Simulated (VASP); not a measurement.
# ZnSe (F-43m) in VASP: a series of runs

ZnSe is run at these levels: PBE; tasks: single point.

Everything below comes from runs of VASP 6.6.1. Logs are shortened: lines on timing, memory, paths and dates and some standing lists are left out, and cuts for length are marked.

**The experiment to reproduce.**

“Alloy Disordering Effects on the Thermal Conductivity and Energy Gap Temperature Dependence of Cd1−xZnxSe Ternary Crystals Grown by the Bridgman Method”, 2023, pmc:10253836 reports, for a bulk crystal of ZnSe at 300 K: band gap 2.695 ± 0.003 eV (an exciton energy, a little under the gap).

How close the calculation comes is told below.

### 1 The cell of the first run

Symmetry: F-43m, No. 216, cubic system. Conventional cell: a = 5.733 Å, b = 5.733 Å, c = 5.733 Å, α = 90.00°, β = 90.00°, γ = 90.00°. Within 3.3 Å of Zn (site symmetry -43m) lie 4 Se at 2.48 Å. Se (site symmetry -43m) has 4 Zn at 2.48 Å within 3.3 Å.

### 2 Single point, PBE

Contents of INCAR:

```
SYSTEM = ZnSe
PREC = Accurate
ENCUT = 500
EDIFF = 1E-6
ISMEAR = 0
SIGMA = 0.02
LREAL = .FALSE.
LASPH = .TRUE.
NELM = 120
ALGO = Normal
ISIF = 2
LWAVE = .FALSE.
LCHARG = .TRUE.
GGA = PE
LELF = .TRUE.
LVHAR = .TRUE.
NBANDS = 16
GGA_COMPAT = .FALSE.
```

Contents of KPOINTS:

```
Automatic mesh
0
G
  8 8 8
  0 0 0
```

Contents of POSCAR:

```
ZnSe
1.0
    0.0000000000      2.8663593229      2.8663593229
    2.8663593229      0.0000000000      2.8663593229
    2.8663593229      2.8663593229      0.0000000000
Zn Se
1 1
Direct
    0.2500000000      0.2500000000      0.2500000000
    0.0000000000      0.0000000000      0.0000000000
```

Potentials or basis: VASP PAW PBE potentials, release 64 (Zn, Se).

Launch:

```console
cat potpaw_PBE.64/Zn/POTCAR potpaw_PBE.64/Se/POTCAR > POTCAR
mpirun -np 1 vasp_std > vasp.out
```

OUTCAR:

```text
SYSTEM = ZnSe
   PREC = Accurate
   ENCUT = 500
   EDIFF = 1E-6
   ISMEAR = 0
   LREAL = .FALSE.
   LASPH = .TRUE.
   NELM = 120
   ISIF = 2
   GGA = PE

 ion  position               nearest neighbor table
   1  0.250  0.250  0.250-   2 2.48   2 2.48   2 2.48   2 2.48
   2  0.000  0.000  0.000-   1 2.48   1 2.48   1 2.48   1 2.48

  LATTYP: Found a face centered cubic cell.
 ALAT       =     5.7327186458

  Lattice vectors:

 A1 = (   0.0000000000,   2.8663593229,   2.8663593229)
 A2 = (   2.8663593229,   0.0000000000,   2.8663593229)
 A3 = (   2.8663593229,   2.8663593229,   0.0000000000)

Analysis of symmetry for initial positions (statically):
=====================================================================
 Subroutine PRICEL returns:
 Original cell was already a primitive cell.

 Routine SETGRP: Setting up the symmetry group for a
 face centered cubic supercell.

 Subroutine GETGRP returns: Found 24 space group operations
 (whereof 24 operations were pure point group operations)
 out of a pool of 48 trial point group operations.

The static configuration has the point symmetry T_d .

Analysis of symmetry for dynamics (positions and initial velocities):
=====================================================================
 Subroutine PRICEL returns:
 Original cell was already a primitive cell.

 Routine SETGRP: Setting up the symmetry group for a
 face centered cubic supercell.

 Subroutine GETGRP returns: Found 24 space group operations
 (whereof 24 operations were pure point group operations)
 out of a pool of 48 trial point group operations.

The dynamic configuration has the point symmetry T_d .

 Subroutine INISYM returns: Found 24 space group operations
 (whereof 24 operations are pure point group operations),
 and found     1 'primitive' translations

----------------------------------------------------------------------------------------

                                     Primitive cell

  volume of cell :      47.1001

  direct lattice vectors                    reciprocal lattice vectors
     0.000000000  2.866359323  2.866359323    -0.174437307  0.174437307  0.174437307
     2.866359323  0.000000000  2.866359323     0.174437307 -0.174437307  0.174437307
     2.866359323  2.866359323  0.000000000     0.174437307  0.174437307 -0.174437307

  length of vectors
     4.053644229  4.053644229  4.053644229     0.302134278  0.302134278  0.302134278

  position of ions in fractional coordinates (direct lattice)
     0.250000000  0.250000000  0.250000000
     0.000000000  0.000000000  0.000000000

  ion indices of the primitive-cell ions
   primitive index   ion index
                 1           1
                 2           2

----------------------------------------------------------------------------------------

 KPOINTS: Automatic mesh

Automatic generation of k-mesh.
 Grid dimensions read from file:
 generate k-points for:    8    8    8

 Generating k-lattice:

  Cartesian coordinates                     Fractional coordinates (reciprocal lattice)
    -0.021804663  0.021804663  0.021804663     0.125000000  0.000000000  0.000000000
     0.021804663 -0.021804663  0.021804663     0.000000000  0.125000000  0.000000000
     0.021804663  0.021804663 -0.021804663     0.000000000  0.000000000  0.125000000

  Length of vectors
     0.037766785  0.037766785  0.037766785

  Shift w.r.t. Gamma in fractional coordinates (k-lattice)
     0.000000000  0.000000000  0.000000000

 Subroutine IBZKPT returns following result:
 ===========================================

 Found     29 irreducible k-points:

 Following reciprocal coordinates:
            Coordinates               Weight
  0.000000  0.000000  0.000000      1.000000
  0.125000  0.000000  0.000000      8.000000
  0.250000  0.000000  0.000000      8.000000
  0.375000  0.000000  0.000000      8.000000
  0.500000  0.000000  0.000000      4.000000
  0.125000  0.125000  0.000000      6.000000
[... 16 lines left out ...]
  0.500000  0.250000  0.125000     48.000000
 -0.375000  0.250000  0.125000     24.000000
 [... further k-points ...]
   k-points           NKPTS =     29   k-points in BZ     NKDIM =     29   number of bands    NBANDS=     16
   number of dos      NEDOS =    301   number of ions     NIONS =      2
   total plane-waves  NPLWV =  27000
   dimension x,y,z NGX =    30 NGY =   30 NGZ =   30
   dimension x,y,z NGXF=    60 NGYF=   60 NGZF=   60
   ions per type =               1   1
   NGX,Y,Z   is equivalent  to a cutoff of  12.30, 12.30, 12.30 a.u.
   NGXF,Y,Z  is equivalent  to a cutoff of  24.61, 24.61, 24.61 a.u.
 SYSTEM =  ZnSe
   PREC   = accura    normal or accurate (medium, high low for compatibility)
   ISTART =      0    job   : 0-new  1-cont  2-samecut
   ICHARG =      2    charge: 1-file 2-atom 10-const
   ISPIN  =      1    spin polarized calculation?
   LNONCOLLINEAR =      F non collinear calculations
   LSORBIT =      F    spin-orbit coupling
   LASPH  =      T    aspherical Exc in radial PAW
   ENCUT  =  500.0 eV  36.75 Ry    6.06 a.u.   7.39  7.39  7.39*2*pi/ulx,y,z
   NELM   =    120;   NELMIN=  2; NELMDL= -5     # of ELM steps
   EDIFF  = 0.1E-05   stopping-criterion for ELM
   LREAL  =      F    real-space projection
   EDIFFG = 0.1E-04   stopping-criterion for IOM
   NSW    =      0    number of steps for IOM
   IBRION =     -1    ionic relax: 0-MD 1-quasi-New 2-CG
   NFREE  =      0    steps in history (QN), initial steepest desc. (CG)
   ISIF   =      2    stress and relaxation
   ISYM   =      2    0-nonsym 1-usesym 2-fastsym
   POTIM  = 0.5000    time-step for ionic-motion
   TEBEG  =    0.0;   TEEND  =   0.0 temperature during run
   PSTRESS=    0.0 pullay stress
   NELECT =      18.0000    total number of electrons
   NUPDOWN=      -1.0000    fix difference up-down
   EMIN   =  10.00;   EMAX   =-10.00  energy-range for DOS
   EFERMI =   0.00;   METHOD = LEGACY
   ISMEAR =     0;   SIGMA  =   0.02  broadening in eV -4-tet -1-fermi 0-gaus
   EFERMI_NEDOS =   21; number of points for ismear=-14 and -15
   IALGO  =     38    algorithm
   IMIX   =      4    mixing-type and parameters
     AMIX     =   0.40;   BMIX     =  1.00
     AMIX_MAG =   1.60;   BMIX_MAG =  1.00
  volume/ion in A,a.u.               =      23.55       158.92
  Fermi-wavevector in a.u.,A,eV,Ry     =   1.188024  2.245039 19.203261  1.411400
  Thomas-Fermi vector in A             =   2.324162
   LORBIT       =      0    0 simple, 1 ext, 2 COOP (PROOUT), +10 PAW based schemes
   GGA     = PE    functional components
   LHFCALC =     F    Hartree Fock is set to
   AEXX    =    0.0000 exact exchange contribution
   IVDW    =     0    specifies the selected vdW correction
   LEPSILON=     F    determine dielectric tensor
   LRPA    =     F    only Hartree local field effects (RPA)
 non-spin polarized calculation
 Gauss-broadening in eV      SIGMA  =   0.02
  energy-cutoff  :      500.00
  volume of cell :       47.10
 maximum number of plane-waves:      1243
 NGX is ok and might be reduce to    30
   NGX = 15   NGY = 15   NGZ = 15

 number of electron      18.0000017 magnetization

 Free energy of the ion-electron system (eV)
  ---------------------------------------------------
  ext. energy  EPLUGINS =         0.00000000
  ---------------------------------------------------
  free energy    TOTEN  =        -6.03232608 eV

  energy without entropy =       -6.03232608  energy(sigma->0) =       -6.03232608

 E-fermi :   1.4111     XC(G=0):  -9.1660

 val. band max:        1.3252910821   @ k =   0.0000   0.0000   0.0000
 cond. band min:       2.4790378494   @ k =   0.0000   0.0000   0.0000
 fundamental gap:      1.1537467674
 Fermi energy:         1.4110622072

 k-point     1 :       0.0000    0.0000    0.0000
  band No.  band energies     occupation
      1     -11.7199      2.00000
      2      -5.1020      2.00000
      3      -5.1020      2.00000
      4      -5.1020      2.00000
      5      -4.7626      2.00000
      6      -4.7626      2.00000
[... 8 lines left out ...]
     15      12.7137      0.00000
     16      12.7137      0.00000

 k-point     2 :       0.1250    0.0000    0.0000
  band No.  band energies     occupation
      1     -11.6258      2.00000
      2      -5.0932      2.00000
      3      -5.0874      2.00000
      4      -5.0874      2.00000
      5      -4.7638      2.00000
      6      -4.7638      2.00000
[... 8 lines left out ...]
     15      11.9599      0.00000
     16      11.9803      0.00000

 k-point     3 :       0.2500    0.0000    0.0000
  band No.  band energies     occupation
      1     -11.3824      2.00000
      2      -5.0552      2.00000
      3      -5.0552      2.00000
      4      -5.0349      2.00000
      5      -4.7624      2.00000
      6      -4.7624      2.00000
[... 8 lines left out ...]
     15      11.7240      0.00000
     16      11.9820      0.00000

 k-point     4 :       0.3750    0.0000    0.0000
  band No.  band energies     occupation
      1     -11.1108      2.00000
      2      -5.0293      2.00000
      3      -5.0293      2.00000
      4      -4.8483      2.00000
      5      -4.7528      2.00000
      6      -4.7528      2.00000
[... 8 lines left out ...]
     15      12.7919      0.00000
     16      12.7919      0.00000
[... 324 lines left out ...]
 k-point    22 :       0.3750    0.2500    0.1250
  band No.  band energies     occupation
      1     -11.1925      2.00000
      2      -5.0544      2.00000
      3      -5.0069      2.00000
      4      -4.9776      2.00000
      5      -4.7747      2.00000
      6      -4.7399      2.00000
[... 8 lines left out ...]
     15      13.4706      0.00000
     16      14.5849      0.00000

 k-point    23 :       0.5000    0.2500    0.1250
  band No.  band energies     occupation
      1     -10.9663      2.00000
      2      -5.0107      2.00000
      3      -4.9843      2.00000
      4      -4.8555      2.00000
      5      -4.7507      2.00000
      6      -4.6990      2.00000
[... 8 lines left out ...]
     15      13.7625      0.00000
     16      14.8826      0.00000

 k-point    24 :      -0.3750    0.2500    0.1250
  band No.  band energies     occupation
      1     -10.8663      2.00000
      2      -5.0037      2.00000
      3      -4.9717      2.00000
      4      -4.7896      2.00000
      5      -4.7557      2.00000
      6      -4.5690      2.00000
[... 8 lines left out ...]
     15      13.9468      0.00000
     16      14.7376      0.00000

 [... further k-points ...]
[... 5 lines left out ...]
  --------------------------------------------------------------------------------------
  -------------------------------------------------------------------------------------
  Total        0.0613960      0.0613960      0.0613960      0.0000000      0.0000000      0.0000000
  in kB        2.0884710      2.0884710      2.0884710      0.0000000      0.0000000      0.0000000
  external PRESSURE =       2.0884710 kB  Pullay stress =       0.0000000 kB

 VOLUME and BASIS-vectors are now :
 -----------------------------------------------------------------------------
  energy-cutoff  :      500.00
  volume of cell :       47.10
      direct lattice vectors                 reciprocal lattice vectors
     0.000000000  2.866359323  2.866359323    -0.174437307  0.174437307  0.174437307
     2.866359323  0.000000000  2.866359323     0.174437307 -0.174437307  0.174437307
     2.866359323  2.866359323  0.000000000     0.174437307  0.174437307 -0.174437307

 POSITION                                       TOTAL-FORCE (eV/Angst)
 -----------------------------------------------------------------------------------
      1.43318      1.43318      1.43318        -0.000000     -0.000000     -0.000000
      0.00000      0.00000      0.00000         0.000000      0.000000      0.000000
 -----------------------------------------------------------------------------------
    total drift:                                0.000000      0.000000      0.000001

  FREE ENERGIE OF THE ION-ELECTRON SYSTEM (eV)
  ---------------------------------------------------
  free  energy   TOTEN  =        -6.0323260789 eV

  energy  without entropy=       -6.0323260789  energy(sigma->0) =       -6.03232608
```

Wall time 28 s (1 thread of Intel Xeon 8481C, shared host); peak memory 0.18 GiB.

What came out:

| Item | Value |
| --- | --- |
| Free energy | -6.0323 eV |
| Pressure | 0.2 GPa |
| Band gap on the k mesh | 1.15 eV |

Levels at points of the mesh, in eV from the valence-band top:
| k point | band 6 | band 7 | band 8 | band 9 | band 10 | band 11 | band 12 | band 13 |
| --- | --- | --- | --- | --- | --- | --- | --- | --- |
| (0.00, 0.00, 0.00) | -6.09 | 0.00 | 0.00 | 0.00 | 1.15 | 5.81 | 5.81 | 5.81 |
| (0.50, 0.00, 0.00) | -5.94 | -5.01 | -0.82 | -0.82 | 2.48 | 6.38 | 6.38 | 8.48 |
| (0.50, 0.50, 0.00) | -5.92 | -4.61 | -2.07 | -2.07 | 3.06 | 3.46 | 10.49 | 11.01 |

### 3 Single point, PBE

This run uses another cell than the first one, of 23.25 Å³/atom.

Contents of INCAR:

```
PREC = Accurate ; ENCUT = 500
EDIFF = 1E-6 ; ISMEAR = 0
SIGMA = 0.1 ; LREAL = False
LASPH = True ; NELM = 120
ALGO = Normal ; ISIF = 2
LWAVE = False ; LCHARG = False
GGA = PE ; NBANDS = 16
GGA_COMPAT = False
```

Contents of KPOINTS:

```
regular mesh
0
Gamma
  6 6 6
```

Contents of POSCAR:

```
ZnSe
1.0
    0.0000000000      2.8542312864      2.8542312864
    2.8542312864      0.0000000000      2.8542312864
    2.8542312864      2.8542312864      0.0000000000
Zn Se
1 1
Direct
    0.2500000000      0.2500000000      0.2500000000
    0.0000000000      0.0000000000      0.0000000000
```

Potentials or basis: VASP PAW PBE potentials, release 64 (Zn, Se).

Launch:

```console
cat potpaw_PBE.64/Zn/POTCAR potpaw_PBE.64/Se/POTCAR > POTCAR
mpirun -np 1 vasp_std > vasp.out
```

Run time: 16 s. Hardware: 1 thread of Intel Xeon 8481C, shared host; peak memory 0.17 GiB.

It converged, with:

```yaml
Free_energy: -6.0251 eV
Pressure: 1.0 GPa
Band_gap_on_the_k_mesh: 1.20 eV
```

Levels at points of the mesh, in eV from the valence-band top:
| k point | band 6 | band 7 | band 8 | band 9 | band 10 | band 11 | band 12 | band 13 |
| --- | --- | --- | --- | --- | --- | --- | --- | --- |
| (0.00, 0.00, 0.00) | -6.12 | 0.00 | 0.00 | 0.00 | 1.20 | 5.80 | 5.80 | 5.80 |
| (0.50, 0.00, 0.00) | -5.97 | -5.09 | -0.84 | -0.84 | 2.50 | 6.38 | 6.38 | 8.52 |
| (0.50, 0.50, 0.00) | -5.95 | -4.66 | -2.11 | -2.11 | 3.03 | 3.46 | 10.58 | 11.10 |

### 4 Against experiment

Step 2. Against the measured gap of ZnSe, 2.695 eV (an exciton energy, a little under the gap; 300 K; “Alloy Disordering Effects on the Thermal Conductivity and Energy Gap Temperature Dependence of Cd1−xZnxSe Ternary Crystals Grown by the Bridgman Method”, 2023, pmc:10253836), the calculated 1.15 eV is off by -1.54 eV. So large a miss can be the level of theory's own, or it may mean another phase, state or a wrong row. Spin-orbit coupling on Se is left out. The value is that of PBE, without temperature or zero-point motion. Semilocal functionals fall short of measured gaps as a rule.

Step 3. A measured gap of ZnSe is 2.695 eV (an exciton energy, a little under the gap; 300 K; “Alloy Disordering Effects on the Thermal Conductivity and Energy Gap Temperature Dependence of Cd1−xZnxSe Ternary Crystals Grown by the Bridgman Method”, 2023, pmc:10253836); the calculated 1.20 eV misses it by -1.49 eV. So large a miss can be the level of theory's own, or it may mean another phase, state or a wrong row. Spin-orbit coupling on Se is left out. The value is that of PBE, without temperature or zero-point motion. Semilocal functionals fall short of measured gaps as a rule.
